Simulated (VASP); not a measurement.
# SrMg (P4/mmm) in VASP: notebook, part 2 of 2

VASP 6.6.1. The steps go on from the part before.

## Step 3: Single point, r2SCAN (strain +0.015 along x and y, +0.000 along z)

POSCAR reads:

```
SrMg
1.0
    3.9585000000      0.0000000000      0.0000000000
    0.0000000000      3.9585000000      0.0000000000
    0.0000000000      0.0000000000      3.9000000000
Sr Mg
1 1
Direct
    0.5000000000      0.5000000000      0.5000000000
    0.0000000000      0.0000000000      0.0000000000
```

INCAR.step1 reads:

```
SYSTEM = SrMg
  PREC = Accurate
  ENCUT = 520
  ISMEAR = 0
  SIGMA = 0.15
  LREAL = .FALSE.
  LASPH = .TRUE.
  NELM = 60
  NBANDS = 13
  GGA = PE
  ALGO = Normal
  EDIFF = 1E-4
  LWAVE = .TRUE.
  LCHARG = .FALSE.
```

INCAR.step2 reads:

```
SYSTEM = SrMg
  PREC = Accurate
  ENCUT = 520
  EDIFF = 1E-7
  ISMEAR = 0
  SIGMA = 0.15
  LREAL = .FALSE.
  LASPH = .TRUE.
  NELM = 60
  ALGO = Normal
  ISIF = 2
  LWAVE = .FALSE.
  LCHARG = .TRUE.
  METAGGA = R2SCAN
  LMIXTAU = .TRUE.
  LELF = .TRUE.
  LVHAR = .TRUE.
  NBANDS = 13
  ISTART = 1
```

KPOINTS reads:

```
regular mesh
0
G
  12 12 12
  0 0 0
```

Potentials or basis: VASP PAW PBE potentials, release 64 (Sr_sv, Mg).

Launch:

```bash
> cat potpaw_PBE.64/Sr_sv/POTCAR potpaw_PBE.64/Mg/POTCAR > POTCAR
> cp INCAR.step1 INCAR
> mpirun -np 1 vasp_std > vasp.out
> cp INCAR.step2 INCAR
> mpirun -np 1 vasp_std > vasp.out
```

OUTCAR:

```text
SYSTEM = SrMg
   PREC = Accurate
   ENCUT = 520
   EDIFF = 1E-7
   ISMEAR = 0
   LREAL = .FALSE.
   LASPH = .TRUE.
   NELM = 60
   ISIF = 2
   METAGGA = R2SCAN
   ISTART = 1

 ion  position               nearest neighbor table
   1  0.500  0.500  0.500-   2 3.41   2 3.41   2 3.41   2 3.41   2 3.41   2 3.41   2 3.41   2 3.41

   2  0.000  0.000  0.000-   1 3.41   1 3.41   1 3.41   1 3.41   1 3.41   1 3.41   1 3.41   1 3.41

  LATTYP: Found a simple tetragonal cell.
 ALAT       =     3.9585000000
 C/A-ratio  =     0.9852216749

  Lattice vectors:

 A1 = (   3.9585000000,   0.0000000000,   0.0000000000)
 A2 = (   0.0000000000,   3.9585000000,   0.0000000000)
 A3 = (   0.0000000000,   0.0000000000,   3.9000000000)

Analysis of symmetry for initial positions (statically):
=====================================================================
 Subroutine PRICEL returns:
 Original cell was already a primitive cell.

 Routine SETGRP: Setting up the symmetry group for a
 simple tetragonal supercell.

 Subroutine GETGRP returns: Found 16 space group operations
 (whereof 16 operations were pure point group operations)
 out of a pool of 16 trial point group operations.

The static configuration has the point symmetry D_4h.

Analysis of symmetry for dynamics (positions and initial velocities):
=====================================================================
 Subroutine PRICEL returns:
 Original cell was already a primitive cell.

 Routine SETGRP: Setting up the symmetry group for a
 simple tetragonal supercell.

 Subroutine GETGRP returns: Found 16 space group operations
 (whereof 16 operations were pure point group operations)
 out of a pool of 16 trial point group operations.

The dynamic configuration has the point symmetry D_4h.

 Subroutine INISYM returns: Found 16 space group operations
 (whereof 16 operations are pure point group operations),
 and found     1 'primitive' translations

----------------------------------------------------------------------------------------

                                     Primitive cell

  volume of cell :      61.1119

  direct lattice vectors                    reciprocal lattice vectors
     3.958500000  0.000000000  0.000000000     0.252620942  0.000000000  0.000000000
     0.000000000  3.958500000  0.000000000     0.000000000  0.252620942  0.000000000
     0.000000000  0.000000000  3.900000000     0.000000000  0.000000000  0.256410256

  length of vectors
     3.958500000  3.958500000  3.900000000     0.252620942  0.252620942  0.256410256

  position of ions in fractional coordinates (direct lattice)
     0.500000000  0.500000000  0.500000000
     0.000000000  0.000000000  0.000000000

  ion indices of the primitive-cell ions
   primitive index   ion index
                 1           1
                 2           2

----------------------------------------------------------------------------------------

 KPOINTS: regular mesh

Automatic generation of k-mesh.
 Grid dimensions read from file:
 generate k-points for:   12   12   12

 Generating k-lattice:

  Cartesian coordinates                     Fractional coordinates (reciprocal lattice)
     0.021051745  0.000000000  0.000000000     0.083333333  0.000000000  0.000000000
[... 42 lines left out ...]
   number of dos      NEDOS =    301   number of ions     NIONS =      2
   total plane-waves  NPLWV =  27000
   dimension x,y,z NGX =    30 NGY =   30 NGZ =   30
   dimension x,y,z NGXF=    60 NGYF=   60 NGZF=   60
   ions per type =               1   1
   NGX,Y,Z   is equivalent  to a cutoff of  12.60, 12.60, 12.79 a.u.
   NGXF,Y,Z  is equivalent  to a cutoff of  25.20, 25.20, 25.58 a.u.
 SYSTEM =  SrMg
   PREC   = accura    normal or accurate (medium, high low for compatibility)
   ISTART =      1    job   : 0-new  1-cont  2-samecut
   ICHARG =      0    charge: 1-file 2-atom 10-const
   ISPIN  =      1    spin polarized calculation?
   LNONCOLLINEAR =      F non collinear calculations
   LSORBIT =      F    spin-orbit coupling
   LASPH  =      T    aspherical Exc in radial PAW
   ENCUT  =  520.0 eV  38.22 Ry    6.18 a.u.   7.36  7.36  7.25*2*pi/ulx,y,z
   NELM   =     60;   NELMIN=  2; NELMDL=  0     # of ELM steps
   EDIFF  = 0.1E-06   stopping-criterion for ELM
   LREAL  =      F    real-space projection
   EDIFFG = 0.1E-05   stopping-criterion for IOM
   NSW    =      0    number of steps for IOM
   IBRION =     -1    ionic relax: 0-MD 1-quasi-New 2-CG
   NFREE  =      0    steps in history (QN), initial steepest desc. (CG)
   ISIF   =      2    stress and relaxation
   ISYM   =      2    0-nonsym 1-usesym 2-fastsym
   POTIM  = 0.5000    time-step for ionic-motion
   TEBEG  =    0.0;   TEEND  =   0.0 temperature during run
   PSTRESS=    0.0 pullay stress
   NELECT =      12.0000    total number of electrons
   NUPDOWN=      -1.0000    fix difference up-down
   EMIN   =  10.00;   EMAX   =-10.00  energy-range for DOS
   EFERMI =   0.00;   METHOD = LEGACY
   ISMEAR =     0;   SIGMA  =   0.15  broadening in eV -4-tet -1-fermi 0-gaus
   EFERMI_NEDOS =   21; number of points for ismear=-14 and -15
   IALGO  =     38    algorithm
   IMIX   =      4    mixing-type and parameters
     AMIX     =   0.40;   BMIX     =  1.00
     AMIX_MAG =   1.60;   BMIX_MAG =  1.00
  volume/ion in A,a.u.               =      30.56       206.20
  Fermi-wavevector in a.u.,A,eV,Ry     =   0.951539  1.798148 12.319076  0.905427
  Thomas-Fermi vector in A             =   2.080019
   LORBIT       =      0    0 simple, 1 ext, 2 COOP (PROOUT), +10 PAW based schemes
   METAGGA = R2SCAN    functional components
   LHFCALC =     F    Hartree Fock is set to
   AEXX    =    0.0000 exact exchange contribution
   IVDW    =     0    specifies the selected vdW correction
   LEPSILON=     F    determine dielectric tensor
   LRPA    =     F    only Hartree local field effects (RPA)
 non-spin polarized calculation
 Gauss-broadening in eV      SIGMA  =   0.15
  energy-cutoff  :      520.00
  volume of cell :       61.11
 maximum number of plane-waves:      1679
 NGX is ok and might be reduce to    30
   NGX = 15   NGY = 15   NGZ = 15

 number of electron      12.0000000 magnetization

 Free energy of the ion-electron system (eV)
  ---------------------------------------------------
  ext. energy  EPLUGINS =         0.00000000
  ---------------------------------------------------
  free energy    TOTEN  =       -19.16457239 eV

  energy without entropy =      -19.14709238  energy(sigma->0) =      -19.15583238

 E-fermi :   2.6350     XC(G=0):  -9.0291

 val. band max:        2.6312351633   @ k =   0.0833   0.0000   0.2500
 cond. band min:       2.6384988930   @ k =   0.5000   0.0833   0.5000
 fundamental gap:      0.0072637297
 Fermi energy:         2.6350301349

 k-point     1 :       0.0000    0.0000    0.0000
  band No.  band energies     occupation
      1     -34.3312      2.00000
      2     -15.6719      2.00000
      3     -15.6719      2.00000
      4     -15.6633      2.00000
      5      -2.7993      2.00000
      6       3.5007      0.00000
      7       3.5553      0.00000
      8       7.1496      0.00000
      9       7.1496      0.00000
     10       7.4302      0.00000
     11       8.0819      0.00000
     12       8.1915      0.00000
     13       8.1915      0.00000
[... 354 lines left out ...]
  band No.  band energies     occupation
      1     -34.3066      2.00000
      2     -15.8862      2.00000
      3     -15.8339      2.00000
      4     -15.6228      2.00000
      5      -0.1333      2.00000
      6       1.7675      2.00000
      7       2.9752      0.00134
      8       4.5123      0.00000
      9       6.0788      0.00000
     10       6.6660      0.00000
     11       9.0265      0.00000
     12       9.3252      0.00000
     13      10.7756      0.00000

 [... further k-points ...]

------------------------ aborting loop because EDIFF is reached ----------------------------------------

  FORCE on cell =-STRESS in cart. coord.  units (eV):
  Direction    XX          YY          ZZ          XY          YZ          ZX
  --------------------------------------------------------------------------------------
  -------------------------------------------------------------------------------------
  Total        2.0585398      2.0585398      2.1059337      0.0000000     -0.0000000     -0.0000000
  in kB       53.9689462     53.9689462     55.2114770      0.0000000     -0.0000000     -0.0000000
  external PRESSURE =      54.3831232 kB  Pullay stress =       0.0000000 kB

 VOLUME and BASIS-vectors are now :
 -----------------------------------------------------------------------------
  energy-cutoff  :      520.00
  volume of cell :       61.11
      direct lattice vectors                 reciprocal lattice vectors
     3.958500000  0.000000000  0.000000000     0.252620942  0.000000000  0.000000000
     0.000000000  3.958500000  0.000000000     0.000000000  0.252620942  0.000000000
     0.000000000  0.000000000  3.900000000     0.000000000  0.000000000  0.256410256

 POSITION                                       TOTAL-FORCE (eV/Angst)
 -----------------------------------------------------------------------------------
      1.97925      1.97925      1.95000         0.000000      0.000000      0.000000
      0.00000      0.00000      0.00000         0.000000      0.000000      0.000000
 -----------------------------------------------------------------------------------
    total drift:                                0.000000      0.000000      0.000000

  FREE ENERGIE OF THE ION-ELECTRON SYSTEM (eV)
  ---------------------------------------------------
  free  energy   TOTEN  =       -19.1645723896 eV

  energy  without entropy=      -19.1470923782  energy(sigma->0) =      -19.15583238
```

Wall time 7.1 min (1 thread of Intel Xeon Platinum 8488C (Sapphire Rapids), shared host); peak memory 0.31 GiB.

What came out:

| Property | Result |
| --- | --- |
| Free energy | -19.1646 eV |
| Pressure | 5.4 GPa |
| Band gap on the k mesh | zero (bands 6 and 7 overlap by 1.67 eV) |

Levels at points of the mesh, in eV from the Fermi level:
```csv
k point,band 4,band 5,band 6,band 7,band 8,band 9
"(0.00, 0.00, 0.00)",-18.30,-5.43,0.87,0.92,4.51,4.51
"(0.50, 0.00, 0.00)",-18.27,-2.84,-2.49,2.03,2.56,2.77
"(0.50, 0.50, 0.00)",-18.25,-2.47,0.04,0.04,0.65,3.70
"(0.00, 0.00, 0.50)",-18.28,-2.75,-2.44,2.07,2.56,2.56
"(0.50, 0.00, 0.50)",-18.25,-2.41,0.07,0.13,0.69,3.52
"(0.50, 0.50, 0.50)",-18.48,-0.83,-0.83,-0.81,1.40,4.01
```

Caveat: the cell differs from its parent crystal (strain +0.015 along x and y, +0.000 along z); the cell stands under pressure; the PAW data sets were made with another functional, which shifts forces and pressure a little.

## Step 4: Single point, r2SCAN (strain +0.030 along x and y, -0.015 along z)

POSCAR reads:

```
SrMg
1.0
    4.0170000000      0.0000000000      0.0000000000
    0.0000000000      4.0170000000      0.0000000000
    0.0000000000      0.0000000000      3.8415000000
Sr Mg
1 1
Direct
    0.5000000000      0.5000000000      0.5000000000
    0.0000000000      0.0000000000      0.0000000000
```

INCAR.step1 reads:

```
SYSTEM = SrMg
PREC = Accurate
ENCUT = 520
ISMEAR = 0
SIGMA = 0.15
LREAL = .FALSE.
LASPH = .TRUE.
NELM = 60
NBANDS = 13
GGA = PE
ALGO = Normal
EDIFF = 1E-4
LWAVE = .TRUE.
LCHARG = .FALSE.
```

INCAR.step2 reads:

```
SYSTEM = SrMg
PREC = Accurate
ENCUT = 520
EDIFF = 1E-7
ISMEAR = 0
SIGMA = 0.15
LREAL = .FALSE.
LASPH = .TRUE.
NELM = 60
ALGO = Normal
ISIF = 2
LWAVE = .FALSE.
LCHARG = .FALSE.
METAGGA = R2SCAN
LMIXTAU = .TRUE.
NBANDS = 13
ISTART = 1
```

KPOINTS reads:

```
Automatic mesh
0
G
  12 12 12
  0 0 0
```

Launch:

```bash
> cat potpaw_PBE.64/Sr_sv/POTCAR potpaw_PBE.64/Mg/POTCAR > POTCAR
> cp INCAR.step1 INCAR
> mpirun -np 1 vasp_std > vasp.out
> cp INCAR.step2 INCAR
> mpirun -np 1 vasp_std > vasp.out
```

Run time: 6.6 min. Hardware: 1 thread of Intel Xeon Platinum 8488C (Sapphire Rapids), shared host; peak memory 0.31 GiB.

Results (log left out):

```yaml
Free_energy: -19.1906 eV
Pressure: 4.9 GPa
Band_gap_on_the_k_mesh: zero (bands 6 and 7 overlap by 1.65 eV)
```

Stress tensor (GPa, compression positive):
```
4.74 0.00 0.00
0.00 4.74 0.00
0.00 0.00 5.27
```

Levels at points of the mesh, in eV from the Fermi level:
```
           k point  band 4  band 5  band 6  band 7  band 8  band 9
(0.00, 0.00, 0.00)  -18.31   -5.40    0.83    0.99    4.28    4.28
(0.50, 0.00, 0.00)  -18.29   -2.90   -2.49    2.00    2.41    3.04
(0.50, 0.50, 0.00)  -18.27   -2.51   -0.04   -0.04    0.59    3.90
(0.00, 0.00, 0.50)  -18.30   -2.62   -2.37    2.14    2.43    2.43
(0.50, 0.00, 0.50)  -18.28   -2.34    0.05    0.21    0.72    3.35
(0.50, 0.50, 0.50)  -18.48   -0.81   -0.81   -0.74    1.37    3.91
```

Caveat: the cell differs from its parent crystal (strain +0.030 along x and y, -0.015 along z); the cell stands under pressure; the PAW data sets were made with another functional, which shifts forces and pressure a little.

## Step 5: Summary

```csv
cell,gap on the mesh (eV),pressure (GPa)
"a = 4.017, b = 4.017, c = 3.783 Å, 2 atoms",none,5.5
"a = 3.958, b = 3.958, c = 3.900 Å, 2 atoms",none,5.4
"a = 4.017, b = 4.017, c = 3.841 Å, 2 atoms",none,4.9
```

Alike in all rows: task single point; level r2SCAN; potentials or basis VASP PAW PBE potentials, release 64 (Sr_sv, Mg); no spin polarisation; k mesh 12 × 12 × 12; cutoff (eV) 520; smearing gaussian 0.15 eV.

Caveats: the cell stands under pressure; the PAW data sets were made with another functional, which shifts forces and pressure a little.

Total energies depend on the potentials used, so only differences within one code and one set of settings carry meaning.
